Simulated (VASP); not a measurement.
# Si (P6/mmm) in VASP: notebook

Aim: see how the results for Si move with the level of theory and the settings. Levels: r2SCAN, PBE. Tasks: single point.

Program: VASP 6.6.1. These are calculated values, not measurements. Logs are shortened: lines on timing, memory, paths and dates and some standing lists are left out, and cuts for length are marked.

**1. The cell of the first run**

The structure is hexagonal, space group P6/mmm (No. 191). The conventional cell has a = 2.655 Å, b = 2.655 Å, c = 2.499 Å, α = 90.00°, β = 90.00°, γ = 120.00°. Si (site symmetry 6/mmm) has 8 Si at 2.50 to 2.66 Å within 3.3 Å.

**2. Single point, r2SCAN**

POSCAR reads:

```
Si
1.0
    2.6550275960      0.0000000000      0.0000000000
   -1.3275137981      2.2993213459      0.0000000000
    0.0000000000      0.0000000000      2.4988101434
Si
1
Direct
    0.0000000000      0.0000000000      0.0000000000
```

INCAR.step1 reads:

```
SYSTEM = Si
  ALGO = Normal
  EDIFF = 1E-5
  ENCUT = 550
  GGA = PE
  GGA_COMPAT = .False.
  ISMEAR = -1
  LASPH = .True.
  LCHARG = .False.
  LREAL = .False.
  LWAVE = .True.
  NBANDS = 8
  NELM = 120
  PREC = Accurate
  SIGMA = 0.05
```

INCAR.step2 reads:

```
SYSTEM = Si
  ALGO = Normal
  EDIFF = 1E-6
  ENCUT = 550
  GGA_COMPAT = .False.
  ISIF = 2
  ISMEAR = -1
  ISTART = 1
  LASPH = .True.
  LCHARG = .False.
  LMIXTAU = .True.
  LREAL = .False.
  LWAVE = .False.
  METAGGA = R2SCAN
  NBANDS = 8
  NELM = 120
  PREC = Accurate
  SIGMA = 0.05
```

KPOINTS reads:

```
k-points
0
Gamma
  12 12 11
  0 0 0
```

Potentials or basis: VASP PAW PBE potentials, release 64 (Si).

Launch:

```bash
$ cat potpaw_PBE.64/Si/POTCAR > POTCAR
$ cp INCAR.step1 INCAR
$ mpirun -np 1 vasp_std > vasp.out
$ cp INCAR.step2 INCAR
$ mpirun -np 1 vasp_std > vasp.out
```

OUTCAR:

```text
SYSTEM = Si
   EDIFF = 1E-6
   ENCUT = 550
   ISIF = 2
   ISMEAR = -1
   ISTART = 1
   LASPH = .True.
   LREAL = .False.
   METAGGA = R2SCAN
   NELM = 120
   PREC = Accurate

 ion  position               nearest neighbor table
   1  0.000  0.000  0.000-

  LATTYP: Found a hexagonal cell.
 ALAT       =     2.6550275960
 C/A-ratio  =     0.9411616464

  Lattice vectors:

 A1 = (   2.6550275960,   0.0000000000,   0.0000000000)
 A2 = (  -1.3275137981,   2.2993213459,   0.0000000000)
 A3 = (   0.0000000000,   0.0000000000,   2.4988101434)

Analysis of symmetry for initial positions (statically):
=====================================================================
 Subroutine PRICEL returns:
 Original cell was already a primitive cell.

 Routine SETGRP: Setting up the symmetry group for a
 hexagonal supercell.

 Subroutine GETGRP returns: Found 24 space group operations
 (whereof 24 operations were pure point group operations)
 out of a pool of 24 trial point group operations.

The static configuration has the point symmetry D_6h.

Analysis of symmetry for dynamics (positions and initial velocities):
=====================================================================
 Subroutine PRICEL returns:
 Original cell was already a primitive cell.

 Routine SETGRP: Setting up the symmetry group for a
 hexagonal supercell.

 Subroutine GETGRP returns: Found 24 space group operations
 (whereof 24 operations were pure point group operations)
 out of a pool of 24 trial point group operations.

The dynamic configuration has the point symmetry D_6h.

 Subroutine INISYM returns: Found 24 space group operations
 (whereof 24 operations are pure point group operations),
 and found     1 'primitive' translations

----------------------------------------------------------------------------------------

                                     Primitive cell

  volume of cell :      15.2546

  direct lattice vectors                    reciprocal lattice vectors
     2.655027596  0.000000000  0.000000000     0.376643919  0.217455468  0.000000000
    -1.327513798  2.299321346  0.000000000     0.000000000  0.434910937  0.000000000
     0.000000000  0.000000000  2.498810143     0.000000000  0.000000000  0.400190468

  length of vectors
     2.655027596  2.655027596  2.498810143     0.434910937  0.434910937  0.400190468

  position of ions in fractional coordinates (direct lattice)
     0.000000000  0.000000000  0.000000000
[... 64 lines left out ...]
   NGX,Y,Z   is equivalent  to a cutoff of  12.52, 12.52, 13.31 a.u.
   NGXF,Y,Z  is equivalent  to a cutoff of  25.05, 25.05, 26.61 a.u.
 SYSTEM =  Si
   PREC   = accura    normal or accurate (medium, high low for compatibility)
   ISTART =      1    job   : 0-new  1-cont  2-samecut
   ICHARG =      0    charge: 1-file 2-atom 10-const
   ISPIN  =      1    spin polarized calculation?
   LNONCOLLINEAR =      F non collinear calculations
   LSORBIT =      F    spin-orbit coupling
   LASPH  =      T    aspherical Exc in radial PAW
   ENCUT  =  550.0 eV  40.42 Ry    6.36 a.u.   5.08  5.08  4.78*2*pi/ulx,y,z
   NELM   =    120;   NELMIN=  2; NELMDL=  0     # of ELM steps
   EDIFF  = 0.1E-05   stopping-criterion for ELM
   LREAL  =      F    real-space projection
[... 7 lines left out ...]
   TEBEG  =    0.0;   TEEND  =   0.0 temperature during run
   PSTRESS=    0.0 pullay stress
   NELECT =       4.0000    total number of electrons
   NUPDOWN=      -1.0000    fix difference up-down
   EMIN   =  10.00;   EMAX   =-10.00  energy-range for DOS
   EFERMI =   0.00;   METHOD = LEGACY
   ISMEAR =    -1;   SIGMA  =   0.05  broadening in eV -4-tet -1-fermi 0-gaus
   EFERMI_NEDOS =   21; number of points for ismear=-14 and -15
   IALGO  =     38    algorithm
   IMIX   =      4    mixing-type and parameters
     AMIX     =   0.40;   BMIX     =  1.00
     AMIX_MAG =   1.60;   BMIX_MAG =  1.00
  volume/ion in A,a.u.               =      15.25       102.94
  Fermi-wavevector in a.u.,A,eV,Ry     =   1.047838  1.980127 14.938715  1.097965
  Thomas-Fermi vector in A             =   2.182735
   LORBIT       =      0    0 simple, 1 ext, 2 COOP (PROOUT), +10 PAW based schemes
   METAGGA = R2SCAN    functional components
   LHFCALC =     F    Hartree Fock is set to
   AEXX    =    0.0000 exact exchange contribution
   IVDW    =     0    specifies the selected vdW correction
   LEPSILON=     F    determine dielectric tensor
   LRPA    =     F    only Hartree local field effects (RPA)
 non-spin polarized calculation
  energy-cutoff  :      550.00
  volume of cell :       15.25
 maximum number of plane-waves:       460
   NGX = 11   NGY = 11   NGZ =  9

 number of electron       4.0000000 magnetization

 Free energy of the ion-electron system (eV)
  ---------------------------------------------------
  ext. energy  EPLUGINS =         0.00000000
  ---------------------------------------------------
  free energy    TOTEN  =        -8.33424798 eV

  energy without entropy =       -8.33133265  energy(sigma->0) =       -8.33279031

 E-fermi :   9.1557     XC(G=0): -11.4913

 val. band max:        9.1265435592   @ k =   0.3333   0.2500   0.4545
 cond. band min:       9.2562769378   @ k =   0.2500   0.0833   0.1818
 fundamental gap:      0.1297333786
 Fermi energy:         9.1556717319

 k-point     1 :       0.0000    0.0000    0.0000
  band No.  band energies     occupation
      1      -5.3472      2.00000
      2      17.0530      0.00000
      3      17.3590      0.00000
      4      19.8364      0.00000
      5      19.8364      0.00000
      6      22.0675      0.00000
      7      22.0675      0.00000
      8      27.7079      0.00000
[... 243 lines left out ...]
 k-point    24 :       0.3333   -0.0000    0.0909
  band No.  band energies     occupation
      1      -1.9674      2.00000
      2       7.2959      2.00000
      3      15.3774      0.00000
      4      15.8335      0.00000
      5      19.0509      0.00000
      6      26.1111      0.00000
      7      26.6380      0.00000
      8      32.0679      0.00000

 [... further k-points ...]
[... 5 lines left out ...]
  --------------------------------------------------------------------------------------
  -------------------------------------------------------------------------------------
  Total       -0.3624071     -0.3624071     -0.0080853      0.0000000      0.0000000      0.0000000
  in kB      -38.0632007    -38.0632007     -0.8491927      0.0000000      0.0000000      0.0000000
  external PRESSURE =     -25.6585314 kB  Pullay stress =       0.0000000 kB

 VOLUME and BASIS-vectors are now :
 -----------------------------------------------------------------------------
  energy-cutoff  :      550.00
  volume of cell :       15.25
      direct lattice vectors                 reciprocal lattice vectors
     2.655027596  0.000000000  0.000000000     0.376643919  0.217455468  0.000000000
    -1.327513798  2.299321346  0.000000000     0.000000000  0.434910937  0.000000000
     0.000000000  0.000000000  2.498810143     0.000000000  0.000000000  0.400190468

 POSITION                                       TOTAL-FORCE (eV/Angst)
 -----------------------------------------------------------------------------------
      0.00000      0.00000      0.00000         0.000000      0.000000      0.000000
 -----------------------------------------------------------------------------------
    total drift:                               -0.000000      0.000000      0.000000

  FREE ENERGIE OF THE ION-ELECTRON SYSTEM (eV)
  ---------------------------------------------------
  free  energy   TOTEN  =        -8.3342479782 eV

  energy  without entropy=       -8.3313326465  energy(sigma->0) =       -8.33279031
```

It took 22 s on 1 thread of AMD EPYC 9R45 (Zen 5), shared host; peak memory 0.1 GiB.

Results:

```yaml
Free_energy: -8.3342 eV
Pressure: -2.6 GPa
Band_gap_on_the_k_mesh: zero (band 2 reaches 17.05 eV, above the bottom of band 3 at 4.56 eV)
```

Levels at points of the mesh, in eV from the Fermi level:
```tsv
k point	band 1	band 2	band 3	band 4	band 5
(0.00, 0.00, 0.00)	-14.50	7.90	8.20	10.68	10.68
(0.50, 0.00, 0.00)	-7.84	-6.91	5.36	6.89	13.22
```

Caveat: the PAW data sets were made with another functional, which shifts forces and pressure a little.

**3. Single point, PBE**

This run uses another cell than the first one, of 14.67 Å³/atom, 0.962 times its volume.

INCAR reads:

```
SYSTEM = Si
PREC = Accurate
ENCUT = 500
EDIFF = 1E-6
ISMEAR = 0
SIGMA = 0.017
LREAL = .False.
LASPH = .True.
NELM = 120
ALGO = Normal
ISIF = 2
LWAVE = .False.
LCHARG = .False.
GGA = PE
NBANDS = 8
GGA_COMPAT = .False.
```

KPOINTS reads:

```
regular mesh
0
Gamma
  12 12 11
  0 0 0
```

POSCAR reads:

```
Si
1.0
    2.6205428149      0.0000000000      0.0000000000
   -1.3102714075      2.2694566494      0.0000000000
    0.0000000000      0.0000000000      2.4663543900
Si
1
Direct
    0.0000000000      0.0000000000      0.0000000000
```

Potentials or basis: VASP PAW PBE potentials, release 64 (Si).

Launch:

```bash
$ cat potpaw_PBE.64/Si/POTCAR > POTCAR
$ mpirun -np 1 vasp_std > vasp.out
```

It took 13 s on 1 thread of Intel Xeon Platinum 8488C (Sapphire Rapids), shared host; peak memory 0.12 GiB.

Results (log left out):

```yaml
Free_energy: -5.1180 eV
Pressure: 3.0 GPa
Band_gap_on_the_k_mesh: zero (band 2 reaches 17.20 eV, above the bottom of band 3 at 5.11 eV)
```

Stress tensor (GPa, compression positive):
```
1.26 0.00 0.00
0.00 1.26 0.00
0.00 0.00 6.51
```

Levels at points of the mesh, in eV from the Fermi level:
```
           k point  band 1  band 2  band 3  band 4  band 5
(0.00, 0.00, 0.00)  -14.10    7.54    8.05   10.42   10.42
(0.50, 0.00, 0.00)   -7.59   -6.77    5.20    6.56   12.94
```
